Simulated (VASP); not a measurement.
# BaCd4Pt2 (P4_2/mnm) in VASP: notebook, part 2 of 2

VASP 6.6.1. Earlier steps stand in the parts before.

### 4 Single point, r2SCAN

This run uses another cell than the first one, of 23.58 Å³/atom.

POSCAR

```
BaCd4Pt2
1.0
    8.5352181000      0.0000000000      0.0000000000
    0.0000000000      8.5352181000      0.0000000000
    0.0000000000      0.0000000000      4.5323470200
Ba Cd Pt
2 8 4
Direct
    0.0000000000      0.0000000000      0.0000000000
    0.5000000000      0.5000000000      0.5000000000
    0.8398314878      0.4114947233      0.0000000000
    0.0885052767      0.3398314878      0.5000000000
    0.1601685122      0.5885052767      0.0000000000
    0.9114947233      0.6601685122      0.5000000000
    0.3398314878      0.0885052767      0.5000000000
    0.5885052767      0.1601685122      0.0000000000
    0.6601685122      0.9114947233      0.5000000000
    0.4114947233      0.8398314878      0.0000000000
    0.2784953982      0.2784953982      0.0000000000
    0.2215046018      0.7784953982      0.5000000000
    0.7215046018      0.7215046018      0.0000000000
    0.7784953982      0.2215046018      0.5000000000
```

INCAR.step1

```
ALGO     = Normal         # electronic algorithm
EDIFF    = 1E-4           # SCF threshold, eV
ENCUT    = 520            # plane-wave cutoff, eV
GGA      = PE             # functional
ISMEAR   = -1             # smearing method
LASPH    = T              # aspherical terms in the spheres
LCHARG   = F              # write CHGCAR
LREAL    = F              # projectors in reciprocal space
LUSENCCL = F            
LWAVE    = T              # write WAVECAR
NBANDS   = 91             # bands
NELM     = 60             # most SCF steps
PREC     = Accurate       # precision mode
SIGMA    = 0.1            # smearing width, eV
```

INCAR.step2

```
ALGO     = Normal         # electronic algorithm
EDIFF    = 1E-6           # SCF threshold, eV
ENCUT    = 520            # plane-wave cutoff, eV
ISIF     = 2              # what is computed and relaxed
ISMEAR   = -1             # smearing method
ISTART   = 1            
LASPH    = T              # aspherical terms in the spheres
LCHARG   = F              # write CHGCAR
LMIXTAU  = T            
LREAL    = F              # projectors in reciprocal space
LUSENCCL = F            
LWAVE    = F              # write WAVECAR
METAGGA  = R2SCAN         # meta-GGA
NBANDS   = 91             # bands
NELM     = 60             # most SCF steps
PREC     = Accurate       # precision mode
SIGMA    = 0.1            # smearing width, eV
```

KPOINTS

```
k-points
0
Gamma
  4 4 8
```

Run with:

```
> cat potpaw_PBE.64/Ba_sv/POTCAR potpaw_PBE.64/Cd/POTCAR potpaw_PBE.64/Pt/POTCAR > POTCAR
> cp INCAR.step1 INCAR
> mpirun -np 1 vasp_std > vasp.out
> cp INCAR.step2 INCAR
> mpirun -np 1 vasp_std > vasp.out
```

Run time: 10 min. Hardware: 1 × NVIDIA H100 80GB with 1 thread of AMD EPYC 7R13 (Zen 3), shared host; peak memory 1.9 GiB.

The run converged. Its results:

* Free energy: -427.0045 eV
* Pressure: -2.1 GPa
* Largest force: 0.014 eV/Å
* Band gap on the k mesh: zero (bands 78 and 79 overlap by 1.53 eV)

Forces in eV/Å, atoms in the order of the input:
```
Ba   0.000  0.000  0.000
Ba   0.000  0.000  0.000
Cd   0.011  0.004  0.000
Cd  -0.004  0.011  0.000
Cd  -0.011 -0.004  0.000
Cd   0.004 -0.011  0.000
Cd   0.011 -0.004  0.000
Cd  -0.004 -0.011  0.000
Cd  -0.011  0.004  0.000
Cd   0.004  0.011  0.000
Pt   0.010  0.010  0.000
Pt  -0.010  0.010  0.000
Pt  -0.010 -0.010  0.000
Pt   0.010 -0.010  0.000
```

Stress tensor (GPa, compression positive):
```
-1.89  0.00  0.00
 0.00 -1.89  0.00
 0.00  0.00 -2.40
```

Levels at points of the mesh, in eV from the Fermi level:
```tsv
k point	band 76	band 77	band 78	band 79	band 80	band 81
(0.00, 0.00, 0.00)	-1.54	-0.11	0.48	1.30	1.78	1.78
(0.50, 0.00, 0.00)	-0.21	0.43	0.43	1.09	1.09	1.39
(0.50, 0.50, 0.00)	-1.08	0.07	0.07	0.89	0.89	1.20
(0.00, 0.00, 0.50)	-1.64	-1.62	-1.62	-0.30	-0.30	0.53
(0.50, 0.00, 0.50)	-2.08	-0.96	-0.96	-0.71	-0.71	0.61
(0.50, 0.50, 0.50)	-2.06	-0.42	-0.42	-0.06	-0.06	0.66
```

Caveat: the PAW data sets were made with another functional, which shifts forces and pressure a little; spin-orbit coupling is left out, which moves the levels of the heavy elements.

### 5 Single point, r2SCAN

This run uses another cell than the first one, of 24.04 Å³/atom.

POSCAR

```
BaCd4Pt2
1.0
    8.5895840100      0.0000000000      0.0000000000
    0.0000000000      8.5895840100      0.0000000000
    0.0000000000      0.0000000000      4.5612162500
Ba Cd Pt
2 8 4
Direct
    0.0000000000      0.0000000000      0.0000000000
    0.5000000000      0.5000000000      0.5000000000
    0.8386478647      0.4119230138      0.0000000000
    0.0880769862      0.3386478647      0.5000000000
    0.1613521353      0.5880769862      0.0000000000
    0.9119230138      0.6613521353      0.5000000000
    0.3386478647      0.0880769862      0.5000000000
    0.5880769862      0.1613521353      0.0000000000
    0.6613521353      0.9119230138      0.5000000000
    0.4119230138      0.8386478647      0.0000000000
    0.2781825420      0.2781825420      0.0000000000
    0.2218174580      0.7781825420      0.5000000000
    0.7218174580      0.7218174580      0.0000000000
    0.7781825420      0.2218174580      0.5000000000
```

INCAR.step1

```
SYSTEM = BaCd4Pt2
PREC     = Accurate       ! precision mode
ENCUT    = 520            ! plane-wave cutoff, eV
ISMEAR   = -1             ! smearing method
SIGMA    = 0.1            ! smearing width, eV
LREAL    = .False.        ! projectors in reciprocal space
LASPH    = .True.         ! aspherical terms in the spheres
NELM     = 60             ! most SCF steps
NBANDS   = 91             ! bands
GGA      = PE             ! functional
ALGO     = Normal         ! electronic algorithm
EDIFF    = 1E-4           ! SCF threshold, eV
LWAVE    = .True.         ! write WAVECAR
LCHARG   = .False.        ! write CHGCAR
LUSENCCL = .False.
```

INCAR.step2

```
SYSTEM = BaCd4Pt2
PREC     = Accurate       ! precision mode
ENCUT    = 520            ! plane-wave cutoff, eV
EDIFF    = 1E-6           ! SCF threshold, eV
ISMEAR   = -1             ! smearing method
SIGMA    = 0.1            ! smearing width, eV
LREAL    = .False.        ! projectors in reciprocal space
LASPH    = .True.         ! aspherical terms in the spheres
NELM     = 60             ! most SCF steps
ALGO     = Normal         ! electronic algorithm
ISIF     = 2              ! what is computed and relaxed
LWAVE    = .False.        ! write WAVECAR
LCHARG   = .False.        ! write CHGCAR
METAGGA  = R2SCAN         ! meta-GGA
LMIXTAU  = .True.       
NBANDS   = 91             ! bands
ISTART   = 1            
LUSENCCL = .False.
```

KPOINTS

```
Automatic mesh
0
Gamma
  4 4 8
  0 0 0
```

Potentials or basis: VASP PAW PBE potentials, release 64 (Ba_sv, Cd, Pt).

Run with:

```
> cat potpaw_PBE.64/Ba_sv/POTCAR potpaw_PBE.64/Cd/POTCAR potpaw_PBE.64/Pt/POTCAR > POTCAR
> cp INCAR.step1 INCAR
> mpirun -np 1 vasp_std > vasp.out
> cp INCAR.step2 INCAR
> mpirun -np 1 vasp_std > vasp.out
```

OUTCAR:

```text
SYSTEM = BaCd4Pt2
   PREC = Accurate
   ENCUT = 520
   EDIFF = 1E-6
   ISMEAR = -1
   LREAL = .False.
   LASPH = .True.
   NELM = 60
   ISIF = 2
   METAGGA = R2SCAN
   ISTART = 1

 ion  position               nearest neighbor table
   1  0.000  0.000  0.000-  11 3.38  13 3.38  12 3.53  14 3.53  12 3.53  14 3.53   7 3.77   9 3.77
                             4 3.77   6 3.77   7 3.77   9 3.77   4 3.77   6 3.77   3 3.80  10 3.80
   2  0.500  0.500  0.500-  12 3.38  14 3.38  13 3.53  11 3.53  11 3.53  13 3.53   8 3.77  10 3.77
                             3 3.77   5 3.77   8 3.77  10 3.77   3 3.77   5 3.77   9 3.80   6 3.80
[... 2492 lines left out ...]
      direct lattice vectors                 reciprocal lattice vectors
     8.589584010  0.000000000  0.000000000     0.116420073  0.000000000  0.000000000
     0.000000000  8.589584010  0.000000000     0.000000000  0.116420073  0.000000000
     0.000000000  0.000000000  4.561216250     0.000000000  0.000000000  0.219239770

 POSITION                                       TOTAL-FORCE (eV/Angst)
 -----------------------------------------------------------------------------------
      0.00000      0.00000      0.00000         0.000000      0.000000      0.000000
      4.29479      4.29479      2.28061         0.000000      0.000000      0.000000
      7.20364      3.53825      0.00000         0.011096      0.003364      0.000000
      0.75654      2.90884      2.28061        -0.003364      0.011096     -0.000000
      1.38595      5.05134      0.00000        -0.011096     -0.003364     -0.000000
      7.83304      5.68074      2.28061         0.003364     -0.011096      0.000000
      2.90884      0.75654      2.28061         0.011096     -0.003364      0.000000
      5.05134      1.38595      0.00000        -0.003364     -0.011096      0.000000
      5.68074      7.83304      2.28061        -0.011096      0.003364      0.000000
      3.53825      7.20364      0.00000         0.003364      0.011096      0.000000
      2.38947      2.38947      0.00000         0.009918      0.009918     -0.000000
      1.90532      6.68426      2.28061        -0.009918      0.009918      0.000000
      6.20011      6.20011      0.00000        -0.009918     -0.009918      0.000000
      6.68426      1.90532      2.28061         0.009918     -0.009918      0.000000
 -----------------------------------------------------------------------------------
    total drift:                                0.000000     -0.000000      0.000000

  FREE ENERGIE OF THE ION-ELECTRON SYSTEM (eV)
  ---------------------------------------------------
  free  energy   TOTEN  =      -426.8987880013 eV

  energy  without entropy=     -426.7234257573  energy(sigma->0) =     -426.81110688
```

It took 9.3 min on 1 × NVIDIA H100 80GB with 1 thread of AMD EPYC 7R13 (Zen 3), shared host; peak memory 1.9 GiB.

What came out:

* Free energy: -426.8988 eV
* Pressure: -3.2 GPa
* Largest force: 0.014 eV/Å
* Band gap on the k mesh: zero (bands 78 and 79 overlap by 1.51 eV)

Forces in eV/Å, atoms in the order of the input:
```
Ba   0.000  0.000  0.000
Ba   0.000  0.000  0.000
Cd   0.011  0.003  0.000
Cd  -0.003  0.011  0.000
Cd  -0.011 -0.003  0.000
Cd   0.003 -0.011  0.000
Cd   0.011 -0.003  0.000
Cd  -0.003 -0.011  0.000
Cd  -0.011  0.003  0.000
Cd   0.003  0.011  0.000
Pt   0.010  0.010  0.000
Pt  -0.010  0.010  0.000
Pt  -0.010 -0.010  0.000
Pt   0.010 -0.010  0.000
```

Levels at points of the mesh, in eV from the Fermi level:
```csv
k point,band 76,band 77,band 78,band 79,band 80,band 81
"(0.00, 0.00, 0.00)",-1.54,-0.10,0.50,1.31,1.77,1.77
"(0.50, 0.00, 0.00)",-0.22,0.40,0.40,1.09,1.09,1.39
"(0.50, 0.50, 0.00)",-1.07,0.06,0.06,0.85,0.85,1.20
"(0.00, 0.00, 0.50)",-1.62,-1.61,-1.61,-0.27,-0.27,0.50
"(0.50, 0.00, 0.50)",-2.06,-0.94,-0.94,-0.68,-0.68,0.61
"(0.50, 0.50, 0.50)",-2.04,-0.39,-0.39,-0.04,-0.04,0.66
```

Caveat: the cell stands under tension; the PAW data sets were made with another functional, which shifts forces and pressure a little; spin-orbit coupling is left out, which moves the levels of the heavy elements.

### 6 Relaxation of cell and atoms, r2SCAN

This run uses another cell than the first one, of 22.34 Å³/atom.

POSCAR

```
BaCd4Pt2
1.0
    8.3719000000      0.0000000000      0.0000000000
    0.0000000000      8.3719000000      0.0000000000
    0.0000000000      0.0000000000      4.4624000000
Ba Cd Pt
2 8 4
Direct
    0.0000000000      0.0000000000      0.0000000000
    0.5000000000      0.5000000000      0.5000000000
    0.8434900000      0.4097000000      0.0000000000
    0.0903000000      0.3434900000      0.5000000000
    0.1565100000      0.5903000000      0.0000000000
    0.9097000000      0.6565100000      0.5000000000
    0.3434900000      0.0903000000      0.5000000000
    0.5903000000      0.1565100000      0.0000000000
    0.6565100000      0.9097000000      0.5000000000
    0.4097000000      0.8434900000      0.0000000000
    0.2776200000      0.2776200000      0.0000000000
    0.2223800000      0.7776200000      0.5000000000
    0.7223800000      0.7223800000      0.0000000000
    0.7776200000      0.2223800000      0.5000000000
```

INCAR.step1

```
ALGO = Normal
EDIFF = 1E-4
ENCUT = 600
GGA = PE
ISMEAR = -1
LASPH = True
LCHARG = False
LREAL = False
LUSENCCL = False
LWAVE = True
NELM = 80
PREC = Accurate
SIGMA = 0.1
```

INCAR.step2

```
ALGO = Normal
EDIFF = 1E-7
EDIFFG = -0.01
ENCUT = 600
IBRION = 2
ISIF = 3
ISMEAR = -1
ISTART = 1
LASPH = True
LCHARG = False
LMIXTAU = True
LREAL = False
LUSENCCL = False
LWAVE = False
METAGGA = R2SCAN
NELM = 80
NSW = 80
PREC = Accurate
SIGMA = 0.1
```

KPOINTS

```
k-points
0
Gamma
  4 4 7
```

Potentials or basis: VASP PAW PBE potentials, release 64 (Ba_sv, Cd, Pt).

Run with:

```
> cat potpaw_PBE.64/Ba_sv/POTCAR potpaw_PBE.64/Cd/POTCAR potpaw_PBE.64/Pt/POTCAR > POTCAR
> cp INCAR.step1 INCAR
> mpirun -np 1 vasp_std > vasp.out
> cp INCAR.step2 INCAR
> mpirun -np 1 vasp_std > vasp.out
```

It took 35 min on 1 × NVIDIA H100 80GB with 1 thread of AMD EPYC 7R13 (Zen 3), shared host; peak memory 1.9 GiB.

It converged, with:

| Property | Result |
| --- | --- |
| Free energy | -427.0685 eV |
| Relaxed volume | 22.90 Å³/atom |
| Relaxed cell | a = 8.460 Å, b = 8.460 Å, c = 4.479 Å, α = 90.00°, β = 90.00°, γ = 90.00° |
| Space group after relaxing (to 0.1 Å) | P4_2/mnm (No. 136) |
| Energy gained by relaxing | 3.6 meV/atom |
| Ionic steps | 8 |
| Pressure after relaxing | 0.0 GPa |
| Largest force after relaxing | 0.003 eV/Å |
| Band gap on the k mesh | zero (bands 78 and 79 overlap by 1.47 eV) |

Forces on the atoms (eV/Å):
```
Ba   0.000  0.000  0.000
Ba   0.000  0.000  0.000
Cd   0.002  0.002  0.000
Cd  -0.002  0.002  0.000
Cd  -0.002 -0.002  0.000
Cd   0.002 -0.002  0.000
Cd   0.002 -0.002  0.000
Cd  -0.002 -0.002  0.000
Cd  -0.002  0.002  0.000
Cd   0.002  0.002  0.000
Pt   0.002  0.002  0.000
Pt  -0.002  0.002  0.000
Pt  -0.002 -0.002  0.000
Pt   0.002 -0.002  0.000
```

The path:
```
step  energy change (eV)  largest force (eV/Å)  pressure (GPa)  volume (Å³)
   1              0.0000                0.0831            1.97       312.76
   2             -0.0224                0.0684           -1.30       325.38
   3             -0.0445                0.0537           -0.01       320.04
   4             -0.0458                0.0460           -0.01       320.07
   5             -0.0487                0.0243            0.00       320.16
   6             -0.0496                0.0220            0.03       320.33
   7             -0.0500                0.0097            0.02       320.27
   8             -0.0503                0.0032           -0.04       320.59
```

Final structure:
```
Ba Cd Pt
1.0
     8.46015    0.00000    0.00000
     0.00000    8.46015    0.00000
     0.00000    0.00000    4.47907
Ba Cd Pt
2 8 4
Direct
  0.00000 0.00000 0.00000
  0.50000 0.50000 0.50000
  0.84179 0.41086 0.00000
  0.08914 0.34179 0.50000
  0.15821 0.58914 0.00000
  0.91086 0.65821 0.50000
  0.34179 0.08914 0.50000
  0.58914 0.15821 0.00000
  0.65821 0.91086 0.50000
  0.41086 0.84179 0.00000
  0.27945 0.27945 0.00000
  0.22055 0.77945 0.50000
  0.72055 0.72055 0.00000
  0.77945 0.22055 0.50000
```

Levels at points of the mesh, in eV from the Fermi level:
```csv
k point,band 75,band 76,band 77,band 78,band 79,band 80,band 81,band 82
"(0.00, 0.00, 0.00)",-1.88,-1.54,-0.13,0.48,1.28,1.83,1.83,1.99
"(0.50, 0.00, 0.00)",-0.20,-0.20,0.48,0.48,1.12,1.12,1.40,1.40
"(0.50, 0.50, 0.00)",-1.10,-1.10,0.09,0.09,0.96,0.96,1.23,1.23
```

Caveat: the PAW data sets were made with another functional, which shifts forces and pressure a little; spin-orbit coupling is left out, which moves the levels of the heavy elements. Zero-point motion and thermal expansion aren't in these numbers.

### 7 Overview

```csv
task,cell,k mesh,cutoff (eV),gap on the mesh (eV),pressure (GPa),largest force (eV/Å)
single point,"a = 8.424, b = 8.424, c = 4.473 Å, 14 atoms, atomic positions A",4 × 4 × 8,520,none,0.8,0.02
single point,"a = 8.480, b = 8.480, c = 4.503 Å, 14 atoms, atomic positions B",4 × 4 × 8,520,none,-0.7,0.01
single point,"a = 8.535, b = 8.535, c = 4.532 Å, 14 atoms, atomic positions C",4 × 4 × 8,520,none,-2.1,0.01
single point,"a = 8.590, b = 8.590, c = 4.561 Å, 14 atoms, atomic positions D",4 × 4 × 8,520,none,-3.2,0.01
relaxation of cell and atoms,"relaxed from a = 8.372, b = 8.372, c = 4.462 Å, 14 atoms, atomic positions E",4 × 4 × 7,600,none,0.0,-
```

Alike in all rows: level r2SCAN; potentials or basis VASP PAW PBE potentials, release 64 (Ba_sv, Cd, Pt); no spin polarisation; smearing fermi-dirac 0.1 eV.

Caveats: the PAW data sets were made with another functional, which shifts forces and pressure a little; spin-orbit coupling is left out, which moves the levels of the heavy elements; the cell stands under tension (at least some runs).

Absolute energies hang on the potentials; compare differences alone.
